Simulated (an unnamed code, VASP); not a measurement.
# Cross-check of NaZn35O36 (zincite) between VASP and the unnamed code, part 2 of 2

Wanted: the spread between two codes on one cell, functional and k mesh.  The structure shown is the end of the VASP relaxation below.

VASP 6.6.1 and the unnamed code.

So far: The starting structure; VASP: relaxation, PBEsol.

## (3) the unnamed code: single point, PBEsol

Level of this step: the unnamed code beside VASP: Kohn-Sham DFT, plane waves, PBEsol (unnamed code).

The unnamed code runs on its default PAW (the set named soft_2) files.

The same cell, functional, mesh and smearing now go to the unnamed code, which takes its cutoff from its data sets.

File input.yaml:

```yaml
crystal:
  lattice:
    - [9.72022838, 0.0, 0.0]
    - [-4.86011419, 8.41796471, 0.0]
    - [0.0, 0.0, 10.44086818]
  atoms:
    - { symbol: Na, position: [0.22201569, 0.11188193, 0.49956354], spin: 0.6 }
    - { symbol: Zn, position: [0.22213733, 0.11127516, 0.99793432] }
    - { symbol: Zn, position: [0.22124207, 0.4441397, 0.49954795] }
    - { symbol: Zn, position: [0.22261922, 0.44550084, 0.99945259] }
    - { symbol: Zn, position: [0.22139102, 0.77826841, 0.49979866] }
    - { symbol: Zn, position: [0.22264488, 0.77730533, 0.99955457] }
    - { symbol: Zn, position: [0.55538445, 0.11234263, 0.49982826] }
    - { symbol: Zn, position: [0.55596561, 0.11066309, 0.99970056] }
    - { symbol: Zn, position: [0.5560816, 0.44409067, 0.49974694] }
    - { symbol: Zn, position: [0.5562343, 0.44551056, 0.9996789] }
    - { symbol: Zn, position: [0.55568272, 0.77789844, 0.50016201] }
    - { symbol: Zn, position: [0.55547853, 0.77775461, 0.00082896] }
    - { symbol: Zn, position: [0.88930526, 0.11238509, 0.49983887] }
    - { symbol: Zn, position: [0.88772083, 0.110637, 0.99950896] }
    - { symbol: Zn, position: [0.88904735, 0.44463025, 0.49798533] }
    - { symbol: Zn, position: [0.88896141, 0.44449852, 0.0006373] }
    - { symbol: Zn, position: [0.88992867, 0.77799616, 0.49970689] }
    - { symbol: Zn, position: [0.88777903, 0.77721356, 0.99980962] }
    - { symbol: Zn, position: [0.11036649, 0.22312279, 0.24903993] }
    - { symbol: Zn, position: [0.11070946, 0.22200089, 0.75141617] }
    - { symbol: Zn, position: [0.11180133, 0.55622607, 0.25100201] }
    - { symbol: Zn, position: [0.11052987, 0.55532812, 0.74909868] }
    - { symbol: Zn, position: [0.11097871, 0.88833431, 0.249156] }
    - { symbol: Zn, position: [0.11082595, 0.88931462, 0.75159771] }
    - { symbol: Zn, position: [0.44579532, 0.22326898, 0.24920544] }
    - { symbol: Zn, position: [0.44352531, 0.22201615, 0.75147979] }
    - { symbol: Zn, position: [0.44435978, 0.55513121, 0.25045436] }
    - { symbol: Zn, position: [0.4440991, 0.55509388, 0.74949136] }
    - { symbol: Zn, position: [0.44445791, 0.88919072, 0.25069056] }
    - { symbol: Zn, position: [0.44379993, 0.8890102, 0.74938526] }
    - { symbol: Zn, position: [0.77731183, 0.22186624, 0.25110715] }
    - { symbol: Zn, position: [0.77748435, 0.22263679, 0.74942789] }
    - { symbol: Zn, position: [0.77817803, 0.55607937, 0.25121147] }
    - { symbol: Zn, position: [0.77788885, 0.55530557, 0.74926079] }
    - { symbol: Zn, position: [0.77851501, 0.88939037, 0.25074215] }
    - { symbol: Zn, position: [0.77761244, 0.88881238, 0.74949679] }
    - { symbol: O, position: [0.10053401, 0.23289436, 0.43296696] }
    - { symbol: O, position: [0.10990987, 0.2232988, 0.94237261] }
    - { symbol: O, position: [0.11149536, 0.55640885, 0.43995912] }
    - { symbol: O, position: [0.11045754, 0.55534676, 0.9387671] }
    - { symbol: O, position: [0.10135628, 0.86963093, 0.43318288], spin: 0.6 }
    - { symbol: O, position: [0.10996864, 0.88696525, 0.94261997] }
    - { symbol: O, position: [0.46437266, 0.23262215, 0.43321166], spin: 0.6 }
    - { symbol: O, position: [0.44639165, 0.22330756, 0.94245619] }
    - { symbol: O, position: [0.44469293, 0.55613839, 0.44051204] }
    - { symbol: O, position: [0.4448653, 0.55629329, 0.93913517] }
    - { symbol: O, position: [0.44481931, 0.88891473, 0.44071303] }
    - { symbol: O, position: [0.4447983, 0.88854135, 0.93908715] }
    - { symbol: O, position: [0.77722961, 0.22222808, 0.44007483] }
    - { symbol: O, position: [0.77790812, 0.22289695, 0.93901973] }
    - { symbol: O, position: [0.77797962, 0.55606224, 0.44013884] }
    - { symbol: O, position: [0.77817317, 0.55532886, 0.93893056] }
    - { symbol: O, position: [0.77746131, 0.8890355, 0.44071561] }
    - { symbol: O, position: [0.77691985, 0.88842857, 0.93915244] }
    - { symbol: O, position: [0.22240209, 0.11174016, 0.18911617] }
    - { symbol: O, position: [0.22172358, 0.1110945, 0.70841992], spin: 0.6 }
    - { symbol: O, position: [0.22350782, 0.44672313, 0.18822713] }
    - { symbol: O, position: [0.22206376, 0.44468068, 0.69007861] }
    - { symbol: O, position: [0.22365424, 0.77744511, 0.18835476] }
    - { symbol: O, position: [0.22173165, 0.77756692, 0.69028509] }
    - { symbol: O, position: [0.55610241, 0.11003163, 0.18848967] }
    - { symbol: O, position: [0.55539579, 0.11116861, 0.69033665] }
    - { symbol: O, position: [0.5570059, 0.44682287, 0.18845784] }
    - { symbol: O, position: [0.55572792, 0.44464605, 0.69023424] }
    - { symbol: O, position: [0.55583525, 0.77791089, 0.19049385] }
    - { symbol: O, position: [0.55506935, 0.77763768, 0.68988718] }
    - { symbol: O, position: [0.88683278, 0.11013619, 0.18827254] }
    - { symbol: O, position: [0.8880406, 0.11099455, 0.69031006] }
    - { symbol: O, position: [0.88913453, 0.44454206, 0.19017147] }
    - { symbol: O, position: [0.88868708, 0.4443418, 0.68858025] }
    - { symbol: O, position: [0.88732336, 0.77728187, 0.18859146] }
    - { symbol: O, position: [0.88834021, 0.77746469, 0.69022038] }
hamiltonian:
  xc: pbesol
  pseudopotentials: { kind: paw }
magnetization:
  spin_polarized: true
kpoints:
  mp_grid: { grid: [2, 2, 1] }
scf:
  occupations: { method: gaussian, width: 0.05 }
  n_extra_bands: 25
output:
  forces: true
  eigenvalues: true
```

The run is started by

```bash
dft run input.yaml --threads 16 --pin off --max-ram 36864MiB --backend cpu --events-out ev --progress --plain --runs-dir out
```

Numbers of over 12 decimals in the logs are rounded to 6 here.

What it wrote:

```text
Warning: the band count 348 (scf.n_extra_bands) hosts the net moment |M| = 2.4000 μB (N_el = 645) but caps the reachable moment at 2·n_bands − N_el = 51.0000 μB, below the 396 bands that the automatic rule leaves for it — a moment growing past the seed, or the majority channel's smearing tail, pins there with fewer empty majority states than that count leaves; raise or omit scf.n_extra_bands unless the cap is intended
scf.n_extra_bands = 25 over 323 filled bands (N_el = 645.0): the run solves 348 bands
Engine: dft, aarch64-unknown-linux-gnu
Pseudopotentials: kind: paw
Pseudopotential: Na, paw, valence charge 9, recommended cutoff 420 eV (normal), Na.paw
Pseudopotential: Zn, paw, valence charge 12, recommended cutoff 420 eV (normal), Zn.paw
Pseudopotential: O, paw, valence charge 6, recommended cutoff 420 eV (normal), O.paw
Functional definition: PBEsol
  exchange = pbesol_x
  correlation = pbesol_c
Crystal: 72 atoms, lattice volume = 854.319 Å³
Basis set: ecut = 420 eV, 16655 PW (Γ), exchange–correlation on 144×144×144 points (8 copies of the dense FFT grid, shifted against one another)
Bands: 348, of which v1, the nominal top of the filled ones, is band 323 counted from 1 (322 counted from 0)
Symmetry: 1 space group operations
Space group: P1 (ITA 1), of the structure as read, at distance tolerance 9.5e-5 Å
Magnetic group: BNS 1.1 (UNI 1), of the structure as read, at distance tolerance 9.5e-5 Å
k-points: 4
Non-local potential: Na, projectors of the file, l = 0: 3, l = 1: 2, l = 2: 1
Non-local potential: Zn, projectors of the file, l = 0: 2, l = 1: 2, l = 2: 3, l = 3: 1
Non-local potential: O, projectors of the file, l = 0: 2, l = 1: 2, l = 2: 1
PAW form: soft (Blöchl's): semilocal exchange-correlation on the pseudo side does not see the compensation charge
PAW frozen core: Na, regenerated for the run's functional, and the local potential with it (the file was generated under x = pbe(κ = 0.804, μ = 0.219515), c = pbe(β = 0.066725))
PAW frozen core: Zn, regenerated for the run's functional, and the local potential with it (the file was generated under x = pbe(κ = 0.804, μ = 0.219515), c = pbe(β = 0.066725))
PAW frozen core: O, regenerated for the run's functional, and the local potential with it (the file was generated under x = pbe(κ = 0.804, μ = 0.219515), c = pbe(β = 0.066725))
PAW one-centre angular grid: Na, 110 points (default); XC on 64 Gauss nodes
PAW one-centre angular grid: Zn, 590 points (default); XC on 64 Gauss nodes
PAW one-centre angular grid: O, 110 points (default); XC on 64 Gauss nodes
Initial density: superposition of atomic densities (chi_scale 0.1, normalization cell, long waves kept (reshape's long-wave potential 0.09 eV rms))
Starting moments: Σ|m| = 2.4 μB on 4 of 72 sites
Initial wavefunctions: pseudopotential atomic-orbital guess
Functional: x = pbesol(κ = 0.804, μ = 0.123457), c = pbesol(β = 0.046)
SCF iter   1: F=—  HF=-136526.948468 eV  |F-HF|=—  |Δ(HF+E_count)|=         —  Δρ=5.33e-2 (↑5.09e-2 ↓5.33e-2)  dr2=4.98e1  dr2_m=1.30e0  M=0.125 μB ∫|m|=0.526 μB  β_m=0.30  ethr=3.10e-3  ⟨swp⟩=5.8  Hψ=12330  notcnv=0
preconditioner: auto → Kerker (q_TF=auto, 2.603 Å⁻¹)  [metal: Δε(μ)=0.029 eV  Ē_g=11.811 eV  σ=0.050 eV  W_gap=0.30  n_scr=242 (ndim 8)  ℏωp=32.2 eV  f_vac=0.000  D(μ)=11.80/eV (n_scr^D=58)]
spin=Collinear: Kerker preconditioning applied to the charge; magnetization (m = ρ↑ − ρ↓) channel mixes plain (no charge-response kernel on spin).
SCF iter   2: F=—  HF=-136515.966553 eV  |F-HF|=—  |Δ(HF+E_count)|=    1.10e1  Δρ=3.01e-2 (↑2.81e-2 ↓3.01e-2)  dr2=1.79e1  dr2_m=6.83e-1  M=0.106 μB ∫|m|=0.424 μB  β_m=0.30  ethr=3.10e-3  ⟨swp⟩=2.0  Hψ=5786  notcnv=0  defer=134
SCF iter   3: F=—  HF=-136511.356147 eV  |F-HF|=—  |Δ(HF+E_count)|=    4.61e0  Δρ=1.11e-2 (↑9.87e-3 ↓1.11e-2)  dr2=3.74e0  dr2_m=3.62e-1  M=0.086 μB ∫|m|=0.347 μB  β_m=0.30  ethr=2.77e-3  ⟨swp⟩=2.0  Hψ=6098  notcnv=0  defer=134
SCF iter   4: F=—  HF=-136510.348440 eV  |F-HF|=—  |Δ(HF+E_count)|=    1.01e0  Δρ=7.22e-3 (↑7.22e-3 ↓6.75e-3)  dr2=9.56e-1  dr2_m=1.92e-1  M=0.081 μB ∫|m|=0.293 μB  β_m=0.30  ethr=5.80e-4  ⟨swp⟩=2.1  Hψ=5301  notcnv=0  defer=134
SCF iter   5: F=—  HF=-136510.334658 eV  |F-HF|=—  |Δ(HF+E_count)|=   1.38e-2  Δρ=6.29e-3 (↑6.29e-3 ↓6.26e-3)  dr2=8.64e-1  dr2_m=1.06e-1  M=0.061 μB ∫|m|=0.237 μB  β_m=0.30  ethr=1.48e-4  ⟨swp⟩=3.0  Hψ=5210  notcnv=0  defer=134
SCF iter   6: F=—  HF=-136510.059646 eV  |F-HF|=—  |Δ(HF+E_count)|=   2.75e-1  Δρ=4.81e-3 (↑3.87e-3 ↓4.81e-3)  dr2=3.68e-1  dr2_m=5.83e-2  M=0.055 μB ∫|m|=0.197 μB  β_m=0.30  ethr=1.34e-4  ⟨swp⟩=2.0  Hψ=6106  notcnv=0  defer=134
SCF iter   7: F=—  HF=-136510.071440 eV  |F-HF|=—  |Δ(HF+E_count)|=   1.18e-2  Δρ=2.49e-3 (↑2.49e-3 ↓2.33e-3)  dr2=1.18e-1  dr2_m=3.24e-2  M=0.050 μB ∫|m|=0.167 μB  β_m=0.30  ethr=5.70e-5  ⟨swp⟩=2.0  Hψ=5300  notcnv=0  defer=134
Mixer restart at iter 7: flushing history
spin-set hold released at iteration 7 (site moments contracting): the magnetisation degrees of freedom join the quasi-Newton model from the next iteration; the mixer history was flushed
[...]
SCF iter  18: F=—  HF=-136510.121267 eV  |F-HF|=—  |Δ(HF+E_count)|=   1.88e-7  Δρ=8.93e-6 (↑8.93e-6 ↓6.93e-6)  dr2=4.44e-6  dr2_m=2.46e-8  M=0.000 μB ∫|m|=0.000 μB  β_m=0.68  ethr=1.39e-9  ⟨swp⟩=2.0  Hψ=4937  notcnv=0  defer=134
SCF iter  19: F=—  HF=-136510.121266 eV  |F-HF|=—  |Δ(HF+E_count)|=   8.43e-7  Δρ=4.38e-6 (↑3.47e-6 ↓4.38e-6)  dr2=1.64e-6  dr2_m=1.69e-8  M=0.000 μB ∫|m|=0.000 μB  β_m=0.74  ethr=6.88e-10  ⟨swp⟩=2.0  Hψ=4942  notcnv=0  defer=134
SCF iter  20: F=—  HF=-136510.121266 eV  |F-HF|=—  |Δ(HF+E_count)|=   1.79e-7  Δρ=2.83e-6 (↑2.83e-6 ↓2.55e-6)  dr2=7.51e-7  dr2_m=9.79e-9  M=0.000 μB ∫|m|=0.000 μB  β_m=0.87  ethr=2.54e-10  ⟨swp⟩=2.0  Hψ=4291  notcnv=0  defer=134
SCF iter  21: F=—  HF=-136510.121266 eV  |F-HF|=—  |Δ(HF+E_count)|=   4.44e-8  Δρ=2.53e-6 (↑2.53e-6 ↓2.32e-6)  dr2=3.27e-7  dr2_m=1.24e-9  M=0.000 μB ∫|m|=0.000 μB  β_m=0.80  ethr=1.16e-10  ⟨swp⟩=2.0  Hψ=4942  notcnv=0  defer=134
SCF iter  22: F=—  HF=-136510.121266 eV  |F-HF|=—  |Δ(HF+E_count)|=   5.38e-8  Δρ=9.73e-7 (↑9.59e-7 ↓9.73e-7)  dr2=1.01e-7  dr2_m=1.51e-10  M=-0.000 μB ∫|m|=0.000 μB  β_m=0.79  ethr=5.07e-11  ⟨swp⟩=2.0  Hψ=4942  notcnv=0  defer=134
SCF iter  23: F=-136510.121266 eV  HF=-136510.121266 eV  |F-HF|=2.62e-8  |Δ(HF+E_count)|=   4.66e-9  Δρ=6.59e-7 (↑6.29e-7 ↓6.59e-7)  dr2=2.70e-8  dr2_m=1.03e-10  M=-0.000 μB ∫|m|=0.000 μB  ethr=1.55e-11  ⟨swp⟩=9.0  Hψ=11261  notcnv=0
SCF 1 converged in 23 iterations: F = -136510.121266 eV  dr2 = 2.70e-8
  greatest PAW one-centre occupation: 0.999 electrons in one spin orbital (limit 2), on the Na atom at site 0 (counted from 0), in its partial waves of l = 0
WARN: the starting moments were not kept: the SCF closed with an absolute magnetisation of 1.6e-5 μB, where they sum to 2.4 μB in size (4 sites). That is at most 0.1 of that sum. Measured as dr2_m measures the in/out step, that magnetisation stands 3.2e-11 eV from none, at or under the dr2_threshold of 1.0e-7 eV: it is no larger than a step whose dr2_m would equal this threshold. The system may hold no moment; this S [...]
SCF converged after 23 iterations
Magnetization: -0.0000 μB (322.5000 up, 322.5000 down)
Absolute magnetization: 0.0000 μB (∫|ρ↑−ρ↓|, with the PAW one-centre terms)
Spin contamination: 0.0000 ħ² per cell (⟨S²⟩ above its minimum at these occupations)
Per-site moments (μB) at R_I (Å): [(3.740229084159857e-8, 0.888452), (-1.6422929824073657e-8, 0.814514), (-4.454944790741715e-8, 0.789908), (-6.671052991642607e-10, 0.809819), (-9.557930089335122e-8, 0.790228), (-3.1151977738623027e-9, 0.810070), (-9.592335490988935e-8, 0.789975), (-3.0380504053586162e-9, 0.810086), (-1.1493752552160606e-7, 0.790242), (-6.225028800239161e-9, 0.809999), (-2.828909850227998e-8, 0.81155 [...]
Free energy (F): -136510.121266 eV
Harris-Foulkes:  -136510.121266 eV  (|F-HF|=2.62e-8)
Internal energy: -136510.112205 eV  (E = F + TS)
E sigma→0 (E₀):  -136510.116735 eV
Entropy (-TS):   -0.009061 eV (-0.126 meV/atom)
Fermi energy:    6.972210 eV
--- Per-component energies (eV) ---
  E_band       = 830.992816
  E_kinetic    = 10978.893581
  E_local      = -71700.648354  (includes V_loc(G=0)·N_el)
  E_nonlocal   = 23571.212352
  E_hartree    = 29298.507846
  E_xc         = -7374.551547
  E_vxc        = -5210.648590  (∫ρ·V_xc dr)
  E_paw        = -68549.951368  (= ΣΔE_a)
  E_vpaw       = -15404.930818  (= ΣTr[D̂ρ^β])
  E_aug_tail   = 0.075573  (compensation charges beyond the density's cutoff)
  E_ewald      = -52762.882769
  E_core_change = 29.232481  (= ΣΔE_core)
  E_smearing   = -0.009061  (= −TS)
  E_closure    = -0.000000  (closes the sum)
  Σ components = -136510.121266   (vs F -136510.121266, Δ=0.00e0)
--- Forces (eV/Å), atoms counted from 1 ---
  atom   1  Na    -0.00417847     0.00475168     0.02952924
  atom   2  Zn    -0.00014455     0.00036891     0.00142026
  atom   3  Zn    -0.01747184    -0.01112422    -0.01307701
  atom   4  Zn    -0.00361377     0.00294354     0.00632704
  atom   5  Zn    -0.02611455    -0.01103014    -0.01969718
  atom   6  Zn    -0.00413538    -0.00056150     0.00503858
  atom   7  Zn    -0.00186156     0.02145946    -0.01446075
  atom   8  Zn    -0.00414513     0.00086714     0.00324605
  atom   9  Zn     0.01275587    -0.02040326    -0.01769333
  atom  10  Zn     0.00318776    -0.00126601     0.00314899
  atom  11  Zn    -0.00861096    -0.00108765    -0.00166746
  atom  12  Zn    -0.00259285     0.00201541    -0.00134901
  atom  13  Zn     0.00674552     0.02856198    -0.01757763
  atom  14  Zn    -0.00336238     0.00142851     0.00710294
  atom  15  Zn    -0.00019222     0.00284945    -0.00826021
  atom  16  Zn    -0.00258493     0.00179278    -0.00971808
  atom  17  Zn     0.02360032    -0.00682536    -0.01361874
  atom  18  Zn     0.00305303    -0.00144019     0.00376813
  atom  19  Zn    -0.00355066     0.00457269     0.00920119
  atom  20  Zn     0.02040304    -0.00621722    -0.00029589
  atom  21  Zn     0.00615466    -0.00026486    -0.00095539
  atom  22  Zn    -0.00201061    -0.00001093    -0.00130001
  atom  23  Zn     0.00024540    -0.00427986     0.01064174
  atom  24  Zn     0.00598619     0.01691277     0.00472332
[...]
atom  65  O     -0.00616830     0.00209274     0.00280526
  atom  66  O      0.00487159     0.00378064    -0.00220295
  atom  67  O     -0.01024478    -0.00719118     0.00615079
  atom  68  O      0.00875008     0.00449677    -0.00351125
  atom  69  O     -0.00183099     0.00031281     0.00616252
  atom  70  O      0.00208862     0.00202630     0.00135299
  atom  71  O     -0.01435313    -0.00024420    -0.00403913
  atom  72  O      0.00125710     0.00444620    -0.00432974
  max |Σ_I F_I| component: 1.41e-5 eV/Å
--- Band table (eV; the first three rows and the last of 8) ---
  k-point 0 ↑: bands = [... 319 lower, 6.7052, 6.9310, 7.0246, 7.0248, 7.8185, 10.4084, 10.5118, 11.2039, ... 21 higher]
  k-point 1 ↑: bands = [... 319 lower, 6.7323, 6.7775, 6.8039, 6.8819, 9.2310, 9.3298, 10.8132, 10.8558, ... 21 higher]
  k-point 2 ↑: bands = [... 319 lower, 6.7327, 6.7775, 6.8040, 6.8816, 9.2315, 9.3294, 10.8131, 10.8556, ... 21 higher]
  k-point 3 ↓: bands = [... 319 lower, 6.7324, 6.7779, 6.8043, 6.8813, 9.2312, 9.3298, 10.8133, 10.8557, ... 21 higher]
```

Run time: 67 s. Hardware: 16 threads of Arm Neoverse N1, shared host; peak memory 9 GiB.

## (4) Comparison

Known differences besides the PAW data sets themselves: the data sets hold 645 valence electrons in the unnamed code (default PAW (the set named soft_2) files) and 637 in VASP; the cutoff is 420 eV in the unnamed code and 400 eV in VASP (PREC = Normal, projectors in real space); the unnamed code makes its cores anew for this functional, VASP keeps those of its PBE data sets; VASP leaves aspherical gradient terms in its spheres out (LASPH is not set), the unnamed code keeps them. Total energies have different zeros and are not compared.

At this near-relaxed geometry the largest component of a force difference is 160 meV/Å.

## (5) What moves the difference

The difference is large enough to ask for its cause, so further runs change the set-up of one program at a time, as the table lists.

```csv
run,r.m.s. force difference (meV/Å)
as above,23
"cores kept as stored, as VASP does, whose cores stay as stored",23
The unnamed code's larger PAW set (cutoff 900 eV),23
```

Wall times of the further runs, in the table's order: the unnamed code 65 s and the unnamed code 4.6 min, on 16 threads of Arm Neoverse N1, shared host.

## (6) Summary of results

| Item | Value |
| --- | --- |
| r.m.s. force difference (single point, PBEsol) | 23 meV/Å |

In words: The r.m.s. force difference is 23 meV/Å (single point, PBEsol), beyond the 12 meV/Å picked in this series as the mark of a large difference. For single point, PBEsol: no further run halves the r.m.s. force difference; only the unnamed code's side was varied. 1 further run on this material is not shown. Differences of this kind measure data sets and numerical settings, not the functional's error against experiment.

[Lines on the potential files, build, host, timing and source positions are cut from VASP's logs without a mark.]

[Logs are printed without paths, hosts, clocks, repeated set-up lines and the standing remarks that a program may print on its own settings, such as how far it seeks lower states.]

[Hosts, paths, dates, database ids (printed as entryN), source tags and the programs' standing remarks are cut or masked in the printed files.]
